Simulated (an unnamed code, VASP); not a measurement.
# CoTe: VASP beside the unnamed code, part 2 of 2

Aim: how closely do two programs agree when they are given the same cell, functional and k mesh? The cell is taken from a series of VASP runs on this material, whose earlier steps may have relaxed, scaled or displaced it; both programs get it as it stands.

VASP 6.6.1 and the unnamed code.

So far: Set-up; VASP: relaxation of cell and atoms, LDA.

**3. The unnamed code: relaxation of cell and atoms, LDA**

Level of this step: the unnamed code beside VASP: Kohn-Sham DFT, plane waves, LDA (unnamed code).

The unnamed code runs on its default PAW (the set named soft_2) files.

The same cell, functional (in two slightly different forms), mesh and smearing now go to the unnamed code, which takes its cutoff from its data sets.

Contents of input.yaml:

```yaml
crystal:
  lattice:
    - [3.8173421259, 0.0, 0.0]
    - [-1.908671063, 3.305915256, 0.0]
    - [0.0, 0.0, 5.1589646783]
  atoms:
    - { symbol: Te, position: [0.6666666667, 0.3333333333, 0.75] }
    - { symbol: Te, position: [0.3333333333, 0.6666666667, 0.25] }
    - { symbol: Co, position: [0.0, 0.0, 0.5], spin: 2.0 }
    - { symbol: Co, position: [0.0, 0.0, 0.0], spin: -2.0 }
hamiltonian:
  xc: lda
  pseudopotentials: { kind: paw }
magnetization:
  spin_polarized: true
kpoints:
  mp_grid: { grid: [10, 10, 8] }
scf:
  occupations: { method: methfessel_paxton, width: 0.15 }
relax:
  f_tol: 0.01
  max_steps: 60
  cell: { stress_tol: 0.05 }
output:
  forces: true
  stress: true
```

Launch:

```bash
> dft run input.yaml --threads 4 --pin off --max-ram 9216MiB --backend cpu --events-out ev --progress --plain --runs-dir out
```

Numbers of over 12 decimals in the logs are rounded to 6 here.

The program printed:

```text
Engine: dft, aarch64-unknown-linux-gnu
Pseudopotentials: kind: paw
Pseudopotential: Te, paw, valence charge 16, recommended cutoff 420 eV (normal), Te.paw
Pseudopotential: Co, paw, valence charge 17, recommended cutoff 420 eV (normal), Co.paw
Functional definition: SPW92
  exchange = slater_x
  correlation = pw_c
Crystal: 4 atoms, lattice volume = 65.105 Å³
Basis set: ecut = 420 eV, 1265 PW (Γ)
Bands: 42, of which v1, the nominal top of the filled ones, is band 33 counted from 1 (32 counted from 0)
Symmetry: 12 space group operations
Space group: P-3m1 (ITA 164), of the structure as read, at distance tolerance 4.0e-5 Å
Magnetic group: BNS 194.269 (UNI 1499), of the structure as read, at distance tolerance 4.0e-5 Å
k-points: 94 of 800
Non-local potential: Te, projectors of the file, l = 0: 2, l = 1: 2, l = 2: 2, l = 3: 2
Non-local potential: Co, projectors of the file, l = 0: 3, l = 1: 2, l = 2: 3, l = 3: 1
PAW form: soft (Blöchl's): semilocal exchange-correlation on the pseudo side does not see the compensation charge
PAW frozen core: Te, regenerated for the run's functional, and the local potential with it (the file was generated under x = pbe(κ = 0.804, μ = 0.219515), c = pbe(β = 0.066725))
PAW frozen core: Co, regenerated for the run's functional, and the local potential with it (the file was generated under x = pbe(κ = 0.804, μ = 0.219515), c = pbe(β = 0.066725))
PAW one-centre angular grid: Te, 590 points (default); XC on 64 Gauss nodes
PAW one-centre angular grid: Co, 590 points (default); XC on 64 Gauss nodes
Initial density: superposition of atomic densities (chi_scale 0.1, normalization cell)
Starting moments: Σ|m| = 4 μB on 2 of 4 sites
Starting magnetic order: altermagnet, g-wave, bulk spin-momentum locking; spin-degenerate planes through Γ normal to [0 0 1], [1 -1 0], [1 2 0], [2 1 0] of the run's lattice
Initial wavefunctions: pseudopotential atomic-orbital guess
Functional: x = slater, c = lda
iter 1 solved again at ethr=1.84e-3 eV; its pass at ethr=3.10e-3 eV (dr2=1.21e0 eV) is discarded
SCF iter   1: F=—  HF=-23775.303345 eV  |F-HF|=—  |Δ(HF+E_count)|=         —  Δρ=3.41e-2 (↑3.41e-2 ↓3.40e-2)  dr2=1.22e0  dr2_m=4.75e-1  M=0.002 μB ∫|m|=3.144 μB  β_m=0.30  ethr=1.84e-3  ⟨swp⟩=1.5  Hψ=39008  notcnv=0
Mixer restart at iter 1: flushing history
preconditioner: auto → Kerker (q_TF=auto, 2.735 Å⁻¹)  [metal: Δε(μ)=0.008 eV  Ē_g=8.953 eV  σ=0.150 eV  W_gap=0.03  n_scr=22 (ndim 8)  ℏωp=25.2 eV  f_vac=0.000  D(μ)=4.91/eV (n_scr^D=54)]
spin=Collinear: Kerker preconditioning applied to the charge; magnetization (m = ρ↑ − ρ↓) channel mixes plain (no charge-response kernel on spin).
SCF iter   2: F=—  HF=-23776.881098 eV  |F-HF|=—  |Δ(HF+E_count)|=    1.58e0  Δρ=3.66e-2 (↑3.64e-2 ↓3.66e-2)  dr2=1.55e0  dr2_m=5.80e-1  M=-0.002 μB ∫|m|=2.869 μB  β_m=0.65  ethr=1.84e-3  ⟨swp⟩=2.1  Hψ=9456  notcnv=0
SCF iter   3: F=—  HF=-23779.425471 eV  |F-HF|=—  |Δ(HF+E_count)|=    2.54e0  Δρ=3.81e-2 (↑3.81e-2 ↓3.78e-2)  dr2=1.35e0  dr2_m=7.07e-1  M=-0.001 μB ∫|m|=2.363 μB  β_m=0.38  ethr=1.84e-3  ⟨swp⟩=2.6  Hψ=11934  notcnv=0  defer=142
SCF iter   4: F=—  HF=-23779.969942 eV  |F-HF|=—  |Δ(HF+E_count)|=   5.44e-1  Δρ=2.68e-2 (↑2.50e-2 ↓2.68e-2)  dr2=4.40e-1  dr2_m=3.51e-1  M=0.002 μB ∫|m|=1.933 μB  β_m=0.30  ethr=1.84e-3  ⟨swp⟩=2.0  Hψ=10374  notcnv=0  defer=542
SCF iter   5: F=—  HF=-23780.445512 eV  |F-HF|=—  |Δ(HF+E_count)|=   4.76e-1  Δρ=2.29e-2 (↑2.29e-2 ↓2.15e-2)  dr2=4.66e-1  dr2_m=9.39e-2  M=0.002 μB ∫|m|=1.423 μB  β_m=0.88  ethr=6.66e-4  ⟨swp⟩=2.1  Hψ=11925  notcnv=0  defer=554
SCF iter   6: F=—  HF=-23780.699101 eV  |F-HF|=—  |Δ(HF+E_count)|=   2.54e-1  Δρ=2.57e-2 (↑2.38e-2 ↓2.57e-2)  dr2=1.21e0  dr2_m=1.19e-2  M=-0.009 μB ∫|m|=0.419 μB  β_m=0.94  ethr=6.66e-4  ⟨swp⟩=2.1  Hψ=12495  notcnv=0  defer=534
SCF iter   7: F=—  HF=-23780.666858 eV  |F-HF|=—  |Δ(HF+E_count)|=         —  Δρ=3.56e-2 (↑3.56e-2 ↓1.46e-2)  dr2=9.39e-1  dr2_m=7.06e-2  M=-0.004 μB ∫|m|=0.129 μB  β_m=0.94  ethr=6.66e-4  ⟨swp⟩=2.2  Hψ=15697  notcnv=0  defer=526
Mixer restart at iter 7: flushing history
SCF iter   8: F=—  HF=-23781.112890 eV  |F-HF|=—  |Δ(HF+E_count)|=   4.46e-1  Δρ=5.90e-2 (↑5.10e-2 ↓5.90e-2)  dr2=4.54e0  dr2_m=9.88e-3  M=0.000 μB ∫|m|=0.048 μB  β_m=0.55  ethr=6.66e-4  ⟨swp⟩=3.0  Hψ=17940  notcnv=0  defer=544  recentre
SCF iter   9: F=—  HF=-23780.550024 eV  |F-HF|=—  |Δ(HF+E_count)|=   5.63e-1  Δρ=1.34e-2 (↑1.34e-2 ↓2.24e-3)  dr2=8.69e-2  dr2_m=2.10e-2  M=-0.003 μB ∫|m|=0.072 μB  β_m=0.82  ethr=6.66e-4  ⟨swp⟩=2.9  Hψ=16948  notcnv=0  defer=547
SCF iter  10: F=—  HF=-23780.540206 eV  |F-HF|=—  |Δ(HF+E_count)|=   9.82e-3  Δρ=3.13e-3 (↑3.13e-3 ↓2.61e-3)  dr2=1.37e-2  dr2_m=1.20e-4  M=-0.001 μB ∫|m|=0.008 μB  β_m=0.65  ethr=1.32e-4  ⟨swp⟩=2.0  Hψ=11714  notcnv=0  defer=545
SCF iter  11: F=—  HF=-23780.538485 eV  |F-HF|=—  |Δ(HF+E_count)|=   1.72e-3  Δρ=4.35e-4 (↑4.35e-4 ↓3.05e-4)  dr2=3.49e-4  dr2_m=1.40e-5  M=-0.001 μB ∫|m|=0.002 μB  β_m=0.72  ethr=2.08e-5  ⟨swp⟩=2.0  Hψ=10029  notcnv=0  defer=549
[...]
SCF iter  17: F=—  HF=-23780.521425 eV  |F-HF|=—  |Δ(HF+E_count)|=   2.95e-6  S|Δr|=    0.00e0  Δρ=4.28e-5 (↑2.78e-5 ↓4.28e-5)  dr2=1.44e-6  dr2_m=1.19e-7  M=-0.000 μB ∫|m|=0.001 μB  β_m=0.65  ethr=4.94e-8  ⟨swp⟩=1.6  Hψ=7679  notcnv=0  defer=548
SCF iter  18: F=—  HF=-23780.521425 eV  |F-HF|=—  |Δ(HF+E_count)|=   2.75e-7  S|Δr|=    0.00e0  Δρ=1.67e-5 (↑1.67e-5 ↓1.01e-5)  dr2=1.93e-7  dr2_m=3.84e-8  M=-0.000 μB ∫|m|=0.000 μB  β_m=0.82  ethr=2.18e-9  ⟨swp⟩=2.0  Hψ=13505  notcnv=0  defer=548
SCF iter  19: F=—  HF=-23780.521425 eV  |F-HF|=—  |Δ(HF+E_count)|=   2.14e-8  S|Δr|=    0.00e0  Δρ=1.49e-5 (↑1.49e-5 ↓1.10e-5)  dr2=2.69e-7  dr2_m=1.75e-8  M=-0.000 μB ∫|m|=0.000 μB  β_m=0.91  ethr=1.52e-10  ⟨swp⟩=3.1  Hψ=21059  notcnv=0
SCF iter  20: F=—  HF=-23780.521425 eV  |F-HF|=—  |Δ(HF+E_count)|=   1.53e-8  S|Δr|=    0.00e0  Δρ=6.75e-6 (↑4.15e-6 ↓6.75e-6)  dr2=5.57e-8  dr2_m=1.33e-9  M=-0.000 μB ∫|m|=0.000 μB  β_m=0.96  ethr=1.52e-10  ⟨swp⟩=2.9  Hψ=24442  notcnv=0
SCF iter  21: F=—  HF=-23780.521425 eV  |F-HF|=—  |Δ(HF+E_count)|=   2.20e-9  S|Δr|=    0.00e0  Δρ=3.81e-6 (↑3.81e-6 ↓3.32e-6)  dr2=2.63e-8  dr2_m=2.71e-10  M=-0.000 μB ∫|m|=0.000 μB  β_m=0.89  ethr=8.44e-11  ⟨swp⟩=3.0  Hψ=20900  notcnv=0
SCF iter  22: F=-23780.521425 eV  HF=-23780.521425 eV  |F-HF|=3.78e-10  |Δ(HF+E_count)|=   1.80e-9  S|Δr|=    0.00e0  Δρ=6.52e-7 (↑6.52e-7 ↓6.08e-7)  dr2=5.29e-10  dr2_m=2.63e-11  M=-0.000 μB ∫|m|=0.000 μB  ethr=3.99e-11  ⟨swp⟩=3.0  Hψ=17374  notcnv=0
WARN: the starting moments were not kept: the SCF closed with an absolute magnetisation of 1.1e-5 μB, where they sum to 4 μB in size (2 sites). That is at most 0.1 of that sum. Measured as dr2_m measures the in/out step, that magnetisation stands 1.3e-10 eV from none, at or under the dr2_threshold of 1.0e-7 eV: it is no larger than a step whose dr2_m would equal this threshold. The system may hold no moment; this SCF [...]
SCF 1 converged in 22 iterations: F = -23780.521425 eV  dr2 = 5.29e-10
  greatest PAW one-centre occupation: 1.002 electrons in one spin orbital (limit 2), on the Co atom at site 2 (counted from 0), in its partial waves of l = 1
relax step   1: F+E_penalty+E_count = -23780.52142473 eV  Δ(F+E_penalty+E_count) = +0.000e0 eV  max|allowed force component| = 8.762e-7 eV/Å  Δτ_max = 0.0000 Å  P = +0.005 GPa  Ω = 65.105 Å³  (22 SCF iters, dr2 threshold 1.00e-7 eV, accepted)
[...]
relax step   2: F+E_penalty+E_count = -23780.52143778 eV  Δ(F+E_penalty+E_count) = -1.305e-5 eV  max|allowed force component| = 2.576e-7 eV/Å  Δτ_max = 0.0000 Å  P = -0.008 GPa  Ω = 65.110 Å³  energy of the carried Pulay correction = -4.621e-6 eV  (8 SCF iters, dr2 threshold 1.94e-8 eV, accepted)
[...]
relax step   3: F+E_penalty+E_count = -23780.52144229 eV  Δ(F+E_penalty+E_count) = -4.514e-6 eV  max|allowed force component| = 1.378e-6 eV/Å  Δτ_max = 0.0000 Å  P = -0.008 GPa  Ω = 65.110 Å³  stress off target by 1.61e-2 GPa  SCF on the basis re-selected at this cell (its energy is not comparable with the rows above)  (5 SCF iters)
basis re-selected at this cell: Δ(F+E_penalty+E_count) = -4.514e-6 eV, ΔP = +0.000 GPa vs the last step (what re-selecting the basis moved, of the pressure what is left beyond the Pulay correction that the steps carried, after the strain that the cell walked since its last selection, with what the two solves' SCF thresholds leave and, on support functions, any second-order correction that the steps lacked; it is no m [...]
SCF converged after 5 iterations
Stability not checked: this state was not tested for a lower state beside it, because cold or Methfessel-Paxton smearing, or corrected tetrahedra, fill the levels in a way that the test cannot read (fill_not_monotonic; see scf.lower_state_search)
Magnetization: -0.0000 μB (33.0000 up, 33.0000 down)
Absolute magnetization: 0.0000 μB (∫|ρ↑−ρ↓|, with the PAW one-centre terms)
Spin contamination: 0.0000 ħ² per cell (⟨S²⟩ above its minimum at these occupations)
Per-site moments (μB) at R_I (Å): [(2.2974471792762575e-10, 1.053455), (2.297447471935996e-10, 1.053455), (2.848771749713906e-6, 1.053455), (-2.8987687644960207e-6, 1.053455)]
Free energy (F): -23780.521442 eV
Harris-Foulkes:  -23780.521442 eV  (|F-HF|=7.28e-12)
Internal energy: -23780.521692 eV  (E = F + TS)
E sigma→0 (E₀):  -23780.521505 eV
Entropy (-TS):   0.000250 eV (0.062 meV/atom)
Fermi energy:    16.975001 eV
--- Per-component energies (eV) ---
  E_band       = -828.892852
  E_kinetic    = 1286.058129
  E_local      = -8365.717926  (includes V_loc(G=0)·N_el)
  E_nonlocal   = 325.265942
  E_hartree    = 4157.974050
  E_xc         = -567.012893
  E_vxc        = -624.500267  (∫ρ·V_xc dr)
  E_paw        = -11938.027595  (= ΣΔE_a)
  E_vpaw       = -1765.946482  (= ΣTr[D̂ρ^β])
  E_aug_tail   = -0.000458  (compensation charges beyond the density's cutoff)
  E_ewald      = -8681.254763
  E_core_change = 2.193824  (= ΣΔE_core)
  E_smearing   = 0.000250  (= −TS)
  E_closure    = -0.000000  (closes the sum)
  Σ components = -23780.521442   (vs F -23780.521442, Δ=0.00e0)
--- Forces (eV/Å), atoms counted from 1 ---
  atom   1  Te     0.00000000    -0.00000000    -0.00000138
  atom   2  Te     0.00000000     0.00000000     0.00000138
  atom   3  Co     0.00000000    -0.00000000     0.00000000
  atom   4  Co     0.00000000     0.00000000     0.00000000
  max |Σ_I F_I| component: 1.45e-19 eV/Å
--- Stress (GPa, compression-positive) ---
       -0.003699      -0.000000       0.000000
       -0.000000      -0.003699      -0.000000
        0.000000      -0.000000      -0.016135
  P = ⅓ Tr σ = -0.0078 GPa (-0.078 kbar)
--- Relaxed structure (2 steps of the walk, 2 accepted, 1 SCFs on fresh bases) ---
  F+E_penalty+E_count = -23780.52144229 eV   max|allowed force component| = 1.378e-6 eV/Å   (the final SCF, on the basis selected at the relaxed cell)
  cell:  # Å, volume = 65.1105 Å³
    - [3.818552, 2.8876496769276834e-11, 0]
    - [-1.909276, 3.306963, 0]
    - [0, 0, 5.156117]
  atoms:
    - { symbol: Te, position: [0.666667, 0.333333, 0.750000] }
    - { symbol: Te, position: [0.333333, 0.666667, 0.250000] }
    - { symbol: Co, position: [0, 0, 0.5] }
    - { symbol: Co, position: [0, 0, 0] }
```

Run time: 33 s. Hardware: 4 threads of Arm Neoverse V1, shared host; peak memory 0.67 GiB; 2.1 min of CPU time.

**4. Comparison**

Known differences besides the potentials themselves: the two LDA forms differ slightly; both relaxations stop at a tolerance, which leaves soft axes loose, and VASP keeps its plane-wave basis; the data sets hold 66 valence electrons in the unnamed code (default PAW (the set named soft_2) files) and 30 in VASP; the cutoff is 420 eV in the unnamed code and 450 eV in VASP; VASP's log shows a relativistic correction to its local exchange, the unnamed code's none; the unnamed code adds a Pulay correction to the stress that steers its cell, VASP none. Total energies have different zeros and are not compared.

The two programs side by side:

| quantity | unnamed code | VASP | difference |
| --- | --- | --- | --- |
| volume (Å³) | 65.11 | 65.09 | +0.04 % |
| edge a after relaxation, in the typed setting (Å) | 3.819 | 3.817 | +0.04 % |
| edge c after relaxation, in the typed setting (Å) | 5.156 | 5.158 | -0.03 % |

The walks stopped with -0.01 GPa left in the unnamed code and -0.02 GPa in VASP; each walk ends within a tolerance, so the volume difference is uncertain by about these residues over the bulk modulus, most in soft cells.

**5. Summary of results**

| Item | Value |
| --- | --- |
| difference in edge a after relaxation, in the typed setting (relaxation of cell and atoms, LDA) | 0.037 % |

In words: The difference in edge a after relaxation, in the typed setting is 0.037 % (relaxation of cell and atoms, LDA), within the 1.2 % picked in this series as the mark of a large difference, as far as the stopping tolerances let one tell. Such differences can come from data sets, numerical settings and the points named under the comparisons, not from the functional's error against experiment.

[Lines on the potential files, build, host, timing and source positions are cut from VASP's logs without a mark.]

[Logs are printed without paths, hosts, clocks, repeated set-up lines and the standing remarks that a program may print on its own settings, such as how far it seeks lower states.]

[Hosts, paths, dates, database ids (printed as entryN), source tags and the programs' standing remarks are cut or masked in the printed files.]
